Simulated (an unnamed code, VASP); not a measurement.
# Cross-check of Ni (Fm-3m) between VASP and the unnamed code, part 2 of 2

Wanted: the spread between two codes on one cell, functional and k mesh. The cell is taken from a series of runs on this material, whose earlier steps may have relaxed, scaled, displaced or heated it; both programs get it as it stands.

VASP 6.6.1 and the unnamed code.

So far: The starting structure; the unnamed code: single point, PBEsol.

### 3. VASP: single point, PBEsol

Level of this step: PBEsol, spin-polarised from a ferromagnetic start; plane waves and PAW (Ni) (VASP).

The same cell, functional, mesh and smearing now go to VASP, with its own data sets.

Lines of VASP's logs that name or quote its potential files are left out.

File INCAR:

```
SYSTEM = Ni
PREC = Accurate
ENCUT = 520
EDIFF = 1E-06
NELM = 200
ISMEAR = 1
SIGMA = 0.1
LREAL = Auto
ALGO = Normal
GGA = PS
NBANDS = 376
ISPIN = 2
MAGMOM = 0.73 0.73 0.73 0.73 0.73 0.73 0.73 0.73 0.73 0.73 0.73 0.73 0.73 0.73 0.73 0.73 0.73 0.73 0.73 0.73 0.73 0.73 0.73 0.73 0.73 0.73 0.73 0.73 0.73 0.73 0.73 0.73 0.73 0.73 0.73 0.73 0.73 0.73 0.73 0.73 0.73 0.73 0.73 0.73 0.73 0.73 0.73 0.73 0.73 0.73 0.73 0.73 0.73 0.73 0.73 0.73 0.73 0.73 0.73 0.73 0.73 0.73 0.73 0.73
LASPH = .TRUE.
LMAXMIX = 4
LORBIT = 11
LWAVE = .FALSE.
LCHARG = .FALSE.
ISIF = 2
GGA_COMPAT = .FALSE.
KPAR = 4
```

File POSCAR:

```
Ni
1.0
    0.0000000000      6.9261693552      6.9261693552
    6.9261693552      0.0000000000      6.9261693552
    6.9261693552      6.9261693552      0.0000000000
Ni
64
Direct
    0.0000000000      0.0000000000      0.0000000000
    0.0000000000      0.0000000000      0.2500000000
    0.0000000000      0.0000000000      0.5000000000
    0.0000000000      0.0000000000      0.7500000000
    0.0000000000      0.2500000000      0.0000000000
    0.0000000000      0.2500000000      0.2500000000
    0.0000000000      0.2500000000      0.5000000000
    0.0000000000      0.2500000000      0.7500000000
    0.0000000000      0.5000000000      0.0000000000
    0.0000000000      0.5000000000      0.2500000000
    0.0000000000      0.5000000000      0.5000000000
    0.0000000000      0.5000000000      0.7500000000
    0.0000000000      0.7500000000      0.0000000000
    0.0000000000      0.7500000000      0.2500000000
    0.0000000000      0.7500000000      0.5000000000
    0.0000000000      0.7500000000      0.7500000000
    0.2500000000      0.0000000000      0.0000000000
    0.2500000000      0.0000000000      0.2500000000
    0.2500000000      0.0000000000      0.5000000000
    0.2500000000      0.0000000000      0.7500000000
    0.2500000000      0.2500000000      0.0000000000
    0.2500000000      0.2500000000      0.2500000000
    0.2500000000      0.2500000000      0.5000000000
    0.2500000000      0.2500000000      0.7500000000
    0.2500000000      0.5000000000      0.0000000000
    0.2500000000      0.5000000000      0.2500000000
    0.2500000000      0.5000000000      0.5000000000
    0.2500000000      0.5000000000      0.7500000000
    0.2500000000      0.7500000000      0.0000000000
    0.2500000000      0.7500000000      0.2500000000
    0.2500000000      0.7500000000      0.5000000000
    0.2500000000      0.7500000000      0.7500000000
    0.5000000000      0.0000000000      0.0000000000
    0.5000000000      0.0000000000      0.2500000000
    0.5000000000      0.0000000000      0.5000000000
    0.5000000000      0.0000000000      0.7500000000
    0.5000000000      0.2500000000      0.0000000000
    0.5000000000      0.2500000000      0.2500000000
    0.5000000000      0.2500000000      0.5000000000
    0.5000000000      0.2500000000      0.7500000000
    0.5000000000      0.5000000000      0.0000000000
    0.5000000000      0.5000000000      0.2500000000
    0.5000000000      0.5000000000      0.5000000000
    0.5000000000      0.5000000000      0.7500000000
    0.5000000000      0.7500000000      0.0000000000
    0.5000000000      0.7500000000      0.2500000000
    0.5000000000      0.7500000000      0.5000000000
    0.5000000000      0.7500000000      0.7500000000
    0.7500000000      0.0000000000      0.0000000000
    0.7500000000      0.0000000000      0.2500000000
    0.7500000000      0.0000000000      0.5000000000
    0.7500000000      0.0000000000      0.7500000000
    0.7500000000      0.2500000000      0.0000000000
    0.7500000000      0.2500000000      0.2500000000
    0.7500000000      0.2500000000      0.5000000000
    0.7500000000      0.2500000000      0.7500000000
    0.7500000000      0.5000000000      0.0000000000
    0.7500000000      0.5000000000      0.2500000000
    0.7500000000      0.5000000000      0.5000000000
    0.7500000000      0.5000000000      0.7500000000
    0.7500000000      0.7500000000      0.0000000000
    0.7500000000      0.7500000000      0.2500000000
    0.7500000000      0.7500000000      0.5000000000
    0.7500000000      0.7500000000      0.7500000000
```

File KPOINTS:

```
Automatic mesh
0
Gamma
3 3 3
0 0 0
```

PAW data sets: Ni (PBE family, release 64).

Run with:

```
mpirun -np 8 vasp_std
```

Numbers of over 12 decimals in the logs are rounded to 6 here.

Output:

```text
[banner, memory and clock lines left out]
running    8 mpi-ranks, on    1 nodes
[...]
|                                                                             |
|           W    W    AA    RRRRR   N    N  II  N    N   GGGG   !!!           |
|           W    W   A  A   R    R  NN   N  II  NN   N  G    G  !!!           |
|           W    W  A    A  R    R  N N  N  II  N N  N  G       !!!           |
|           W WW W  AAAAAA  RRRRR   N  N N  II  N  N N  G  GGG   !            |
|           WW  WW  A    A  R   R   N   NN  II  N   NN  G    G                |
|           W    W  A    A  R    R  N    N  II  N    N   GGGG   !!!           |
|                                                                             |
|     For optimal performance we recommend to set                             |
|       NCORE = 2 up to number-of-cores-per-socket                            |
|     NCORE specifies how many cores store one orbital (NPAR=cpu/NCORE).      |
|     This setting can greatly improve the performance of VASP for DFT.       |
[...]
|                                                                             |
|     You enforced a specific xc type in the INCAR file but a different       |
|     [... a line on the potential file left out ...]
|     I HOPE YOU KNOW WHAT YOU ARE DOING!                                     |
|                                                                             |

 LDA part: xc-table for (Slater+PW92), standard interpolation
 POSCAR, INCAR and KPOINTS ok, starting setup
[...]
entering main loop
       N       E                     dE             d eps       ncg     rms          rms(c)
DAV:   1     0.599961489659E+04    0.59996E+04   -0.26407E+05  6016   0.251E+03
DAV:   2     0.322951770234E+03   -0.56767E+04   -0.55129E+04  6016   0.546E+02
DAV:   3    -0.424523956048E+03   -0.74748E+03   -0.64627E+03  6016   0.225E+02
DAV:   4    -0.469154286920E+03   -0.44630E+02   -0.41784E+02  6408   0.600E+01
[...]
DAV:  13    -0.392485011598E+03    0.14548E-04   -0.16339E-04  7648   0.287E-02    0.332E-02
DAV:  14    -0.392485013422E+03   -0.18240E-05   -0.40411E-05  6160   0.218E-02    0.148E-02
DAV:  15    -0.392485014316E+03   -0.89392E-06   -0.50690E-06  4704   0.754E-03
   1 F= -.39248501E+03 E0= -.39247165E+03  d E =-.401050E-01  mag=    43.3697
```

From OUTCAR (step 3):

```text
  FREE ENERGIE OF THE ION-ELECTRON SYSTEM (eV)
  ---------------------------------------------------
  free  energy   TOTEN  =      -392.4850143157 eV

  energy  without entropy=     -392.4449092880  energy(sigma->0) =     -392.47164597

 magnetization (x)
# of ion       s       p       d       tot
------------------------------------------
    1       -0.006  -0.025   0.714   0.683
    2       -0.006  -0.025   0.714   0.683
    3       -0.006  -0.025   0.714   0.683
    4       -0.006  -0.025   0.714   0.683
    5       -0.006  -0.025   0.714   0.683
    6       -0.006  -0.025   0.714   0.683
    7       -0.006  -0.025   0.714   0.683
    8       -0.006  -0.025   0.714   0.683
    9       -0.006  -0.025   0.714   0.683
   10       -0.006  -0.025   0.714   0.683
   11       -0.006  -0.025   0.714   0.683
   12       -0.006  -0.025   0.714   0.683
   13       -0.006  -0.025   0.714   0.683
[...]
--------------------------------------------------
tot         -0.356  -1.615  45.693  43.721
```

The run ends at a pressure of 0.37 GPa.

### 4. Comparison

Known differences besides the potentials themselves: VASP starts from the moments at which the unnamed code ended; the data sets hold 1152 valence electrons in the unnamed code (on its default PAW (the set named soft_2) files) and 640 in VASP; the cutoff is 420 eV in the unnamed code and 520 eV in VASP (PREC = Accurate, projectors in real space); the unnamed code makes its cores anew for this functional, VASP keeps those of its PBE data sets; site moments are counted in spheres of each program's own size. Total energies have different zeros and are not compared.

Compared:

```csv
quantity,unnamed code,VASP,difference
total moment (μB),44.44,43.37,+1.07
moment on Ni1 (μB),0.73,0.68,+0.05
moment on Ni2 (μB),0.73,0.68,+0.05
moment on Ni3 (μB),0.73,0.68,+0.05
moment on Ni4 (μB),0.73,0.68,+0.05
moment on Ni5 (μB),0.73,0.68,+0.05
moment on Ni6 (μB),0.73,0.68,+0.05
moment on Ni7 (μB),0.73,0.68,+0.05
moment on Ni8 (μB),0.73,0.68,+0.05
```

### 5. Summary of results

| Property | Result |
| --- | --- |
| difference in total moment (single point, PBEsol) | 1.1 μB |

What this shows: The difference in total moment is 1.1 μB (single point, PBEsol). The data sets hold unlike numbers of valence electrons (1152 in the unnamed code and 640 in VASP), so part of the differences may come from the potentials. Such differences can come from data sets, numerical settings and the points named under the comparisons, not from the functional's error against experiment.

[Lines on the potential files, build, host, timing and source positions are cut from VASP's logs without a mark.]

[Logs are printed without paths, hosts, clocks, repeated set-up lines and the standing remarks that a program may print on its own settings, such as how far it seeks lower states.]

[Hosts, paths, dates, database ids (printed as entryN), source tags and the programs' standing remarks are cut or masked in the printed files.]

[VASP runs that did not converge can be left out without a line of their own.]
